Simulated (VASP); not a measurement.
# GaCu3 (Pm-3m) in VASP: further runs, part 2 of 3

VASP 6.6.1. The steps go on from the part before.

### Step 3. Single point, r2SCAN (11.77 Å³/atom)

This run uses another cell than the first one, of 11.77 Å³/atom.

Input file POSCAR:

```
GaCu3
1.0
    3.6109454936      0.0000000000      0.0000000000
    0.0000000000      3.6109454936      0.0000000000
    0.0000000000      0.0000000000      3.6109454936
Ga Cu
1 3
Direct
    0.0000000000      0.0000000000      0.0000000000
    0.5000000000      0.0000000000      0.5000000000
    0.5000000000      0.5000000000      0.0000000000
    0.0000000000      0.5000000000      0.5000000000
```

Input file INCAR.step1:

```
PREC = Accurate ; ENCUT = 520
ISMEAR = 0 ; SIGMA = 0.1
LREAL = F ; LASPH = T
NELM = 100 ; NBANDS = 31
GGA = PE ; ALGO = Normal
EDIFF = 1E-4 ; LWAVE = T
LCHARG = F
```

Input file INCAR.step2:

```
PREC = Accurate ; ENCUT = 520
EDIFF = 1E-6 ; ISMEAR = 0
SIGMA = 0.1 ; LREAL = F
LASPH = T ; NELM = 100
ALGO = Normal ; ISIF = 2
LWAVE = F ; LCHARG = F
METAGGA = R2SCAN ; LMIXTAU = T
NBANDS = 31 ; ISTART = 1
```

Input file KPOINTS:

```
Automatic mesh
0
Gamma
  12 12 12
```

Potentials or basis: VASP PAW PBE potentials, release 64 (Ga_d, Cu).

Command:

```bash
$ cat potpaw_PBE.64/Ga_d/POTCAR potpaw_PBE.64/Cu/POTCAR > POTCAR
$ cp INCAR.step1 INCAR
$ mpirun -np 1 vasp_std > vasp.out
$ cp INCAR.step2 INCAR
$ mpirun -np 1 vasp_std > vasp.out
```

OUTCAR:

```text
PREC = Accurate
   ENCUT = 520
   EDIFF = 1E-6
   ISMEAR = 0
   LREAL = F
   LASPH = T
   NELM = 100
   ISIF = 2
   METAGGA = R2SCAN
   ISTART = 1

 ion  position               nearest neighbor table
   1  0.000  0.000  0.000-   2 2.55   3 2.55   4 2.55   2 2.55   4 2.55   3 2.55   4 2.55   4 2.55
                             2 2.55   3 2.55   2 2.55   3 2.55
   2  0.500  0.000  0.500-   1 2.55   3 2.55   4 2.55   1 2.55   3 2.55   3 2.55   4 2.55   3 2.55
                             1 2.55   4 2.55   1 2.55   4 2.55
   3  0.500  0.500  0.000-   1 2.55   2 2.55   4 2.55   2 2.55   4 2.55   1 2.55   2 2.55   2 2.55
                             1 2.55   4 2.55   4 2.55   1 2.55
   4  0.000  0.500  0.500-   1 2.55   2 2.55   3 2.55   1 2.55   3 2.55   1 2.55   2 2.55   1 2.55
                             2 2.55   3 2.55   3 2.55   2 2.55

  LATTYP: Found a simple cubic cell.
 ALAT       =     3.6109454936

  Lattice vectors:

 A1 = (   3.6109454936,   0.0000000000,   0.0000000000)
 A2 = (   0.0000000000,   3.6109454936,   0.0000000000)
 A3 = (   0.0000000000,   0.0000000000,   3.6109454936)

Analysis of symmetry for initial positions (statically):
=====================================================================
 Subroutine PRICEL returns:
 Original cell was already a primitive cell.

 Routine SETGRP: Setting up the symmetry group for a
 simple cubic supercell.

 Subroutine GETGRP returns: Found 48 space group operations
 (whereof 48 operations were pure point group operations)
 out of a pool of 48 trial point group operations.

The static configuration has the point symmetry O_h .

Analysis of symmetry for dynamics (positions and initial velocities):
=====================================================================
 Subroutine PRICEL returns:
 Original cell was already a primitive cell.

 Routine SETGRP: Setting up the symmetry group for a
 simple cubic supercell.

 Subroutine GETGRP returns: Found 48 space group operations
 (whereof 48 operations were pure point group operations)
 out of a pool of 48 trial point group operations.
[... 120 lines left out ...]
   ISMEAR =     0;   SIGMA  =   0.10  broadening in eV -4-tet -1-fermi 0-gaus
   EFERMI_NEDOS =   21; number of points for ismear=-14 and -15
   IALGO  =     38    algorithm
   IMIX   =      4    mixing-type and parameters
     AMIX     =   0.40;   BMIX     =  1.00
     AMIX_MAG =   1.60;   BMIX_MAG =  1.00
  volume/ion in A,a.u.               =      11.77        79.43
  Fermi-wavevector in a.u.,A,eV,Ry     =   1.624451  3.069767 35.903594  2.638840
  Thomas-Fermi vector in A             =   2.717735
   LORBIT       =      0    0 simple, 1 ext, 2 COOP (PROOUT), +10 PAW based schemes
   METAGGA = R2SCAN    functional components
   LHFCALC =     F    Hartree Fock is set to
   AEXX    =    0.0000 exact exchange contribution
   IVDW    =     0    specifies the selected vdW correction
   LEPSILON=     F    determine dielectric tensor
   LRPA    =     F    only Hartree local field effects (RPA)
 non-spin polarized calculation
 Gauss-broadening in eV      SIGMA  =   0.10
  energy-cutoff  :      520.00
  volume of cell :       47.08
 maximum number of plane-waves:      1328
 NGX is ok and might be reduce to    28
   NGX = 13   NGY = 13   NGZ = 13

 number of electron      45.9999914 magnetization

 Free energy of the ion-electron system (eV)
  ---------------------------------------------------
  ext. energy  EPLUGINS =         0.00000000
  ---------------------------------------------------
  free energy    TOTEN  =       -44.28351748 eV

  energy without entropy =      -44.27754504  energy(sigma->0) =      -44.28053126

 E-fermi :   8.4472     XC(G=0): -14.1994

 val. band max:        8.4405419967   @ k =   0.0833   0.0833   0.0000
 cond. band min:       8.4680898745   @ k =   0.5000   0.2500   0.2500
 fundamental gap:      0.0275478778
 Fermi energy:         8.4471981736

 k-point     1 :       0.0000    0.0000    0.0000
  band No.  band energies     occupation
      1      -7.1206      2.00000
      2      -7.1206      2.00000
      3      -7.0609      2.00000
      4      -7.0609      2.00000
      5      -7.0609      2.00000
      6      -3.4130      2.00000
[... 805 lines left out ...]
     30      19.0851      0.00000
     31      20.4330      0.00000

 [... further k-points ...]
[... 5 lines left out ...]
  --------------------------------------------------------------------------------------
  -------------------------------------------------------------------------------------
  Total        1.5852664      1.5852664      1.5852664     -0.0000000     -0.0000000      0.0000000
  in kB       53.9448577     53.9448577     53.9448577     -0.0000000     -0.0000000      0.0000000
  external PRESSURE =      53.9448577 kB  Pullay stress =       0.0000000 kB

 VOLUME and BASIS-vectors are now :
 -----------------------------------------------------------------------------
  energy-cutoff  :      520.00
  volume of cell :       47.08
      direct lattice vectors                 reciprocal lattice vectors
     3.610945494  0.000000000  0.000000000     0.276935778  0.000000000  0.000000000
     0.000000000  3.610945494  0.000000000     0.000000000  0.276935778  0.000000000
     0.000000000  0.000000000  3.610945494     0.000000000  0.000000000  0.276935778

 POSITION                                       TOTAL-FORCE (eV/Angst)
 -----------------------------------------------------------------------------------
      0.00000      0.00000      0.00000         0.000000      0.000000      0.000000
      1.80547      0.00000      1.80547         0.000000      0.000000      0.000000
      1.80547      1.80547      0.00000         0.000000      0.000000      0.000000
      0.00000      1.80547      1.80547         0.000000      0.000000      0.000000
 -----------------------------------------------------------------------------------
    total drift:                                0.000000      0.000000      0.000000

  FREE ENERGIE OF THE ION-ELECTRON SYSTEM (eV)
  ---------------------------------------------------
  free  energy   TOTEN  =       -44.2835174837 eV

  energy  without entropy=      -44.2775450425  energy(sigma->0) =      -44.28053126
```

OSZICAR.step1:

```text
N       E                     dE             d eps       ncg     rms          rms(c)
DAV:   1     0.332499251297E+03    0.33250E+03   -0.20937E+04  5782   0.284E+03
DAV:   2     0.189758892770E+02   -0.31352E+03   -0.29945E+03  5208   0.452E+02
DAV:   3    -0.169044550513E+02   -0.35880E+02   -0.34381E+02  5789   0.172E+02
DAV:   4    -0.177408227996E+02   -0.83637E+00   -0.83484E+00  6165   0.338E+01
DAV:   5    -0.177609355953E+02   -0.20113E-01   -0.20111E-01  7333   0.485E+00    0.151E+01
DAV:   6    -0.163788131954E+02    0.13821E+01   -0.31700E+01  6076   0.118E+02    0.895E+00
DAV:   7    -0.143483479977E+02    0.20305E+01   -0.73623E+00  6097   0.587E+01    0.940E-01
DAV:   8    -0.143366803732E+02    0.11668E-01   -0.29332E-01  8187   0.727E+00    0.116E+00
DAV:   9    -0.143138262917E+02    0.22854E-01   -0.60877E-02  6326   0.518E+00    0.156E-01
DAV:  10    -0.143134061835E+02    0.42011E-03   -0.39699E-03  8107   0.592E-01    0.317E-02
DAV:  11    -0.143134044233E+02    0.17602E-05   -0.11677E-04  4599   0.115E-01
   1 F= -.14313404E+02 E0= -.14310393E+02  d E =-.602206E-02
```

Run time: 5.4 min. Hardware: 1 thread of Intel Xeon Platinum 8488C (Sapphire Rapids), shared host; peak memory 0.24 GiB.

What came out:

- Free energy: -44.2835 eV
- Pressure: 5.4 GPa
- Band gap on the k mesh: zero (bands 23 and 24 overlap by 5.60 eV)

Levels at points of the mesh, in eV from the Fermi level:
| k point | band 19 | band 20 | band 21 | band 22 | band 23 | band 24 | band 25 | band 26 | band 27 | band 28 |
| --- | --- | --- | --- | --- | --- | --- | --- | --- | --- | --- |
| (0.00, 0.00, 0.00) | -2.06 | -2.06 | -2.06 | -0.48 | -0.48 | -0.48 | 4.29 | 5.63 | 5.63 | 11.09 |
| (0.50, 0.00, 0.00) | -3.03 | -2.94 | -2.54 | -2.06 | 3.80 | 3.80 | 4.95 | 4.95 | 5.62 | 6.27 |
| (0.50, 0.50, 0.00) | -2.91 | -2.79 | -2.59 | -2.38 | -1.21 | -1.21 | 6.39 | 7.49 | 8.12 | 8.12 |
| (0.50, 0.50, 0.50) | -2.92 | -2.92 | -2.25 | -2.25 | -2.25 | -1.53 | 0.30 | 2.53 | 2.53 | 2.53 |

Caveat: the cell stands under pressure; the PAW data sets were made with another functional, which shifts forces and pressure a little.

### Step 4. Single point, r2SCAN

This run uses another cell than the first one, of 12.13 Å³/atom.

Input file POSCAR:

```
GaCu3
1.0
    3.6477944213      0.0000000000      0.0000000000
    0.0000000000      3.6477944213      0.0000000000
    0.0000000000      0.0000000000      3.6477944213
Ga Cu
1 3
Direct
    0.0000000000      0.0000000000      0.0000000000
    0.5000000000      0.0000000000      0.5000000000
    0.5000000000      0.5000000000      0.0000000000
    0.0000000000      0.5000000000      0.5000000000
```

Input file INCAR.step1:

```
SYSTEM = GaCu3
ALGO = Normal
EDIFF = 1E-4
ENCUT = 520
GGA = PE
ISMEAR = 0
LASPH = .TRUE.
LCHARG = .FALSE.
LREAL = .FALSE.
LWAVE = .TRUE.
NBANDS = 31
NELM = 100
PREC = Accurate
SIGMA = 0.1
```

Input file INCAR.step2:

```
SYSTEM = GaCu3
ALGO = Normal
EDIFF = 1E-7
ENCUT = 520
ISIF = 2
ISMEAR = 0
ISTART = 1
LASPH = .TRUE.
LCHARG = .FALSE.
LMIXTAU = .TRUE.
LREAL = .FALSE.
LWAVE = .FALSE.
METAGGA = R2SCAN
NBANDS = 31
NELM = 100
PREC = Accurate
SIGMA = 0.1
```

Input file KPOINTS:

```
k-points
0
G
  12 12 12
  0 0 0
```

Command:

```bash
$ cat potpaw_PBE.64/Ga_d/POTCAR potpaw_PBE.64/Cu/POTCAR > POTCAR
$ cp INCAR.step1 INCAR
$ mpirun -np 1 vasp_std > vasp.out
$ cp INCAR.step2 INCAR
$ mpirun -np 1 vasp_std > vasp.out
```

Run time: 6.6 min. Hardware: 1 thread of Intel Xeon Platinum 8488C (Sapphire Rapids), shared host; peak memory 0.24 GiB.

The run converged. Its results:

```yaml
Free_energy: -44.3107 eV
Pressure: 0.5 GPa
Band_gap_on_the_k_mesh: zero (bands 23 and 24 overlap by 5.47 eV)
```

Levels at points of the mesh, in eV from the Fermi level:
| k point | band 20 | band 21 | band 22 | band 23 | band 24 | band 25 | band 26 | band 27 |
| --- | --- | --- | --- | --- | --- | --- | --- | --- |
| (0.00, 0.00, 0.00) | -2.03 | -2.03 | -0.43 | -0.43 | -0.43 | 4.06 | 5.48 | 5.48 |
| (0.50, 0.00, 0.00) | -2.87 | -2.48 | -2.03 | 3.71 | 3.71 | 4.88 | 4.88 | 5.37 |
| (0.50, 0.50, 0.00) | -2.72 | -2.53 | -2.34 | -1.21 | -1.21 | 6.23 | 7.30 | 7.97 |
| (0.50, 0.50, 0.50) | -2.85 | -2.21 | -2.21 | -2.21 | -1.42 | 0.19 | 2.42 | 2.42 |

Caveat: the PAW data sets were made with another functional, which shifts forces and pressure a little.

### Step 5. Single point, r2SCAN

This run uses another cell than the first one, of 12.13 Å³/atom.

POSCAR is that of step 4.

Input file INCAR.step1:

```
ALGO = Normal ; EDIFF = 1E-4
ENCUT = 520 ; GGA = PE
ISMEAR = 0 ; LASPH = True
LCHARG = False ; LREAL = False
LWAVE = True ; NBANDS = 31
NELM = 100 ; PREC = Accurate
SIGMA = 0.1
```

Input file INCAR.step2:

```
ALGO = Normal ; EDIFF = 1E-6
ENCUT = 520 ; ISIF = 2
ISMEAR = 0 ; ISTART = 1
LASPH = True ; LCHARG = True
LELF = True ; LMIXTAU = True
LREAL = False ; LVHAR = True
LWAVE = False ; METAGGA = R2SCAN
NBANDS = 31 ; NELM = 100
PREC = Accurate ; SIGMA = 0.1
```

Input file KPOINTS:

```
k-points
0
Gamma
  12 12 12
```

Command:

```bash
$ cat potpaw_PBE.64/Ga_d/POTCAR potpaw_PBE.64/Cu/POTCAR > POTCAR
$ cp INCAR.step1 INCAR
$ mpirun -np 1 vasp_std > vasp.out
$ cp INCAR.step2 INCAR
$ mpirun -np 1 vasp_std > vasp.out
```

Wall time 4.4 min (1 thread of Intel Xeon Platinum 8488C (Sapphire Rapids), shared host); peak memory 0.24 GiB.

It converged, with:

```yaml
Free_energy: -44.3107 eV
Pressure: 0.5 GPa
Band_gap_on_the_k_mesh: zero (bands 23 and 24 overlap by 5.47 eV)
```

Levels at points of the mesh, in eV from the Fermi level:
```csv
k point,band 21,band 22,band 23,band 24,band 25,band 26
"(0.00, 0.00, 0.00)",-2.03,-0.43,-0.43,-0.43,4.06,5.48
"(0.50, 0.00, 0.00)",-2.48,-2.03,3.71,3.71,4.88,4.88
"(0.50, 0.50, 0.00)",-2.53,-2.34,-1.21,-1.21,6.23,7.30
"(0.50, 0.50, 0.50)",-2.21,-2.21,-2.21,-1.42,0.19,2.42
```

Caveat: the PAW data sets were made with another functional, which shifts forces and pressure a little.

(Part 2 of 3 ends here.)

The gap in the log of VASP goes by the Fermi energy; the results here count the filled bands.